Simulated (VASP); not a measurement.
# ReOs (P-6m2) in VASP: single point with BLYP

Aim: the single point of ReOs with BLYP.

All numbers are computed with VASP 6.6.1; they aren't measurements. Logs are shortened: lines on timing, memory, paths and dates and some standing lists are left out, and cuts for length are marked.

### Step 1. The cell of the first run

It takes space group P-6m2 (No. 187, hexagonal). The conventional cell has a = 2.757 Å, b = 2.757 Å, c = 4.382 Å, α = 90.00°, β = 90.00°, γ = 120.00°. Within 3.6 Å of Re (site symmetry -6m2) lie 6 Os at 2.71 Å and 6 Re at 2.76 Å. Os (site symmetry -6m2) has 6 Re at 2.71 Å and 6 Os at 2.76 Å within 3.6 Å.

### Step 2. Single point, BLYP

File INCAR:

```
SYSTEM = ReOs
PREC     = Accurate       ! precision mode
ENCUT    = 600            ! plane-wave cutoff, eV
EDIFF    = 1E-6           ! SCF threshold, eV
ISMEAR   = 1              ! smearing method
SIGMA    = 0.01           ! smearing width, eV
LREAL    = .FALSE.        ! projectors in reciprocal space
LASPH    = .TRUE.         ! aspherical terms in the spheres
NELM     = 120            ! most SCF steps
ALGO     = Normal         ! electronic algorithm
ISIF     = 2              ! what is computed and relaxed
LWAVE    = .FALSE.        ! write WAVECAR
LCHARG   = .FALSE.        ! write CHGCAR
GGA      = B5             ! functional
ALDAX    = 1.0          
AGGAX    = 1.0          
AGGAC    = 1.0          
ALDAC    = 0.0          
NBANDS   = 14             ! bands
GGA_COMPAT= .FALSE.
```

File KPOINTS:

```
regular mesh
0
G
  10 10 5
  0 0 0
```

File POSCAR:

```
ReOs
1.0
    2.7573303500      0.0000000000      0.0000000000
   -1.3786651800      2.3879181300      0.0000000000
    0.0000000000      0.0000000000      4.3824281800
Re Os
1 1
Direct
    0.6666666667      0.3333333333      0.5000000000
    0.0000000000      0.0000000000      0.0000000000
```

Potentials or basis: VASP PAW PBE potentials, release 64 (Re, Os).

On the command line:

```sh
cat potpaw_PBE.64/Re/POTCAR potpaw_PBE.64/Os/POTCAR > POTCAR
mpirun -np 1 vasp_std > vasp.out
```

OUTCAR:

```text
SYSTEM = ReOs
   PREC = Accurate
   ENCUT = 600
   EDIFF = 1E-6
   ISMEAR = 1
   LREAL = .FALSE.
   LASPH = .TRUE.
   NELM = 120
   ISIF = 2
   GGA = B5

 ion  position               nearest neighbor table
   1  0.667  0.333  0.500-   2 2.71   2 2.71   2 2.71   2 2.71   2 2.71   2 2.71
   2  0.000  0.000  0.000-   1 2.71   1 2.71   1 2.71   1 2.71   1 2.71   1 2.71

  LATTYP: Found a hexagonal cell.
 ALAT       =     2.7573303500
 C/A-ratio  =     1.5893736418

  Lattice vectors:

 A1 = (   2.7573303500,   0.0000000000,   0.0000000000)
 A2 = (  -1.3786651800,   2.3879181300,   0.0000000000)
 A3 = (   0.0000000000,   0.0000000000,   4.3824281800)

Analysis of symmetry for initial positions (statically):
=====================================================================
 Subroutine PRICEL returns:
 Original cell was already a primitive cell.

 Routine SETGRP: Setting up the symmetry group for a
 hexagonal supercell.

 Subroutine GETGRP returns: Found 12 space group operations
 (whereof 12 operations were pure point group operations)
 out of a pool of 24 trial point group operations.

The static configuration has the point symmetry D_3h.

Analysis of symmetry for dynamics (positions and initial velocities):
=====================================================================
 Subroutine PRICEL returns:
 Original cell was already a primitive cell.

 Routine SETGRP: Setting up the symmetry group for a
 hexagonal supercell.

 Subroutine GETGRP returns: Found 12 space group operations
 (whereof 12 operations were pure point group operations)
 out of a pool of 24 trial point group operations.

The dynamic configuration has the point symmetry D_3h.

 Subroutine INISYM returns: Found 12 space group operations
 (whereof 12 operations are pure point group operations),
 and found     1 'primitive' translations

----------------------------------------------------------------------------------------

                                     Primitive cell

  volume of cell :      28.8551

  direct lattice vectors                    reciprocal lattice vectors
     2.757330350  0.000000000  0.000000000     0.362669638  0.209387414  0.000000000
    -1.378665180  2.387918130  0.000000000     0.000000000  0.418774826  0.000000000
     0.000000000  0.000000000  4.382428180     0.000000000  0.000000000  0.228184002

  length of vectors
     2.757330350  2.757330353  4.382428180     0.418774827  0.418774826  0.228184002

  position of ions in fractional coordinates (direct lattice)
     0.666666667  0.333333333  0.500000000
     0.000000000  0.000000000  0.000000000

[... 82 lines left out ...]
   ISIF   =      2    stress and relaxation
   ISYM   =      2    0-nonsym 1-usesym 2-fastsym
   POTIM  = 0.5000    time-step for ionic-motion
   TEBEG  =    0.0;   TEEND  =   0.0 temperature during run
   PSTRESS=    0.0 pullay stress
   NELECT =      15.0000    total number of electrons
   NUPDOWN=      -1.0000    fix difference up-down
   EMIN   =  10.00;   EMAX   =-10.00  energy-range for DOS
   EFERMI =   0.00;   METHOD = LEGACY
   ISMEAR =     1;   SIGMA  =   0.01  broadening in eV -4-tet -1-fermi 0-gaus
   EFERMI_NEDOS =   21; number of points for ismear=-14 and -15
   IALGO  =     38    algorithm
   IMIX   =      4    mixing-type and parameters
     AMIX     =   0.40;   BMIX     =  1.00
     AMIX_MAG =   1.60;   BMIX_MAG =  1.00
  volume/ion in A,a.u.               =      14.43        97.36
  Fermi-wavevector in a.u.,A,eV,Ry     =   1.316328  2.487500 23.575091  1.732720
  Thomas-Fermi vector in A             =   2.446448
   LORBIT       =      0    0 simple, 1 ext, 2 COOP (PROOUT), +10 PAW based schemes
   GGA     = B5    functional components
   LHFCALC =     F    Hartree Fock is set to
   AEXX    =    0.0000 exact exchange contribution
   IVDW    =     0    specifies the selected vdW correction
   LEPSILON=     F    determine dielectric tensor
   LRPA    =     F    only Hartree local field effects (RPA)
 non-spin polarized calculation
 Methfessel and Paxton  Order N= 1 SIGMA  =   0.01
  energy-cutoff  :      600.00
  volume of cell :       28.86
 maximum number of plane-waves:       985
 NGX is ok and might be reduce to    24
   NGX = 11   NGY = 11   NGZ = 17

 number of electron      15.0000000 magnetization

 Free energy of the ion-electron system (eV)
  ---------------------------------------------------
  ext. energy  EPLUGINS =         0.00000000
  ---------------------------------------------------
  free energy    TOTEN  =       -20.43970221 eV

  energy without entropy =      -20.43957330  energy(sigma->0) =      -20.43965924

 E-fermi :   9.2016     XC(G=0): -13.1522

 val. band max:        9.1049499803   @ k =   0.1000   0.1000   0.2000
 cond. band min:       9.2026745270   @ k =   0.3000   0.1000   0.4000
 fundamental gap:      0.0977245467
 Fermi energy:         9.2015741291

 k-point     1 :       0.0000    0.0000    0.0000
  band No.  band energies     occupation
      1      -0.9689      2.00000
      2       2.0941      2.00000
      3       6.6867      2.00000
      4       6.6867      2.00000
      5       7.0455      2.00000
      6       7.8540      2.00000
      7       7.8540      2.00000
      8       8.3350      2.00000
      9       8.3350      2.00000
     10       9.8994      0.00000
     11      11.7755      0.00000
     12      11.7755      0.00000
     13      18.7922      0.00000
     14      23.5736      0.00000
[... 377 lines left out ...]
      1       2.5134      2.00000
      2       3.2238      2.00000
      3       4.5532      2.00000
      4       5.1360      2.00000
      5       6.4266      2.00000
      6       8.0293      2.00000
      7       8.6063      2.00000
      8      11.1325      0.00000
      9      11.7898      0.00000
     10      12.3256      0.00000
     11      13.8947      0.00000
     12      16.1645      0.00000
     13      18.6535      0.00000
     14      20.7955      0.00000

 [... further k-points ...]
[... 5 lines left out ...]
  --------------------------------------------------------------------------------------
  -------------------------------------------------------------------------------------
  Total        3.9962308      3.9962308      4.0686684     -0.0000000      0.0000000      0.0000000
  in kB      221.8901925    221.8901926    225.9122815     -0.0000005      0.0000000      0.0000000
  external PRESSURE =     223.2308889 kB  Pullay stress =       0.0000000 kB

 VOLUME and BASIS-vectors are now :
 -----------------------------------------------------------------------------
  energy-cutoff  :      600.00
  volume of cell :       28.86
      direct lattice vectors                 reciprocal lattice vectors
     2.757330350  0.000000000  0.000000000     0.362669638  0.209387414  0.000000000
    -1.378665180  2.387918130  0.000000000     0.000000000  0.418774826  0.000000000
     0.000000000  0.000000000  4.382428180     0.000000000  0.000000000  0.228184002

 POSITION                                       TOTAL-FORCE (eV/Angst)
 -----------------------------------------------------------------------------------
      1.37867      0.79597      2.19121        -0.000000      0.000000      0.000000
      0.00000      0.00000      0.00000         0.000000      0.000000      0.000000
 -----------------------------------------------------------------------------------
    total drift:                               -0.000000      0.000000      0.000000

  FREE ENERGIE OF THE ION-ELECTRON SYSTEM (eV)
  ---------------------------------------------------
  free  energy   TOTEN  =       -20.4397022105 eV

  energy  without entropy=      -20.4395732958  energy(sigma->0) =      -20.43965924
```

OSZICAR:

```text
N       E                     dE             d eps       ncg     rms          rms(c)
DAV:   1     0.675322800852E+02    0.67532E+02   -0.74494E+03  1830   0.127E+03
DAV:   2    -0.190526889508E+02   -0.86585E+02   -0.73761E+02  1780   0.332E+02
DAV:   3    -0.216883306951E+02   -0.26356E+01   -0.25681E+01  1798   0.563E+01
DAV:   4    -0.217099133701E+02   -0.21583E-01   -0.21570E-01  1584   0.431E+00
DAV:   5    -0.217101920946E+02   -0.27872E-03   -0.27870E-03  1732   0.410E-01    0.405E+01
DAV:   6    -0.207680537887E+02    0.94214E+00   -0.10308E+00  2060   0.129E+01    0.180E+01
DAV:   7    -0.209468146747E+02   -0.17876E+00   -0.23854E+00  2232   0.451E+01    0.614E+00
DAV:   8    -0.204437844782E+02    0.50303E+00   -0.11465E+00  2252   0.265E+01    0.729E-01
DAV:   9    -0.204402819000E+02    0.35026E-02   -0.48394E-02  1596   0.176E+00    0.466E-01
DAV:  10    -0.204398577238E+02    0.42418E-03   -0.16283E-03  1954   0.618E-01    0.285E-01
DAV:  11    -0.204397803841E+02    0.77340E-04   -0.35302E-04  1972   0.499E-01    0.938E-02
DAV:  12    -0.204397088888E+02    0.71495E-04   -0.95242E-05  1930   0.103E-01    0.333E-02
DAV:  13    -0.204397029362E+02    0.59525E-05   -0.96809E-06  1848   0.575E-02    0.909E-03
DAV:  14    -0.204397022105E+02    0.72570E-06   -0.98527E-07   846   0.128E-02
   1 F= -.20439702E+02 E0= -.20439659E+02  d E =-.128915E-03
```

Run time: 25 s. Hardware: 1 thread of Intel Xeon 8481C, shared host; peak memory 0.17 GiB.

What came out:

```yaml
Free_energy: -20.4397 eV
Pressure: 22.3 GPa
Band_gap_on_the_k_mesh: zero (an odd number of electrons rules out a gap without spin polarisation)
```

Caveat: the cell stands under pressure; the PAW data sets were made with another functional, which shifts forces and pressure a little; spin-orbit coupling is left out, which moves the levels of the heavy elements.

The gap in the log of VASP goes by the Fermi energy; the results here count the filled bands.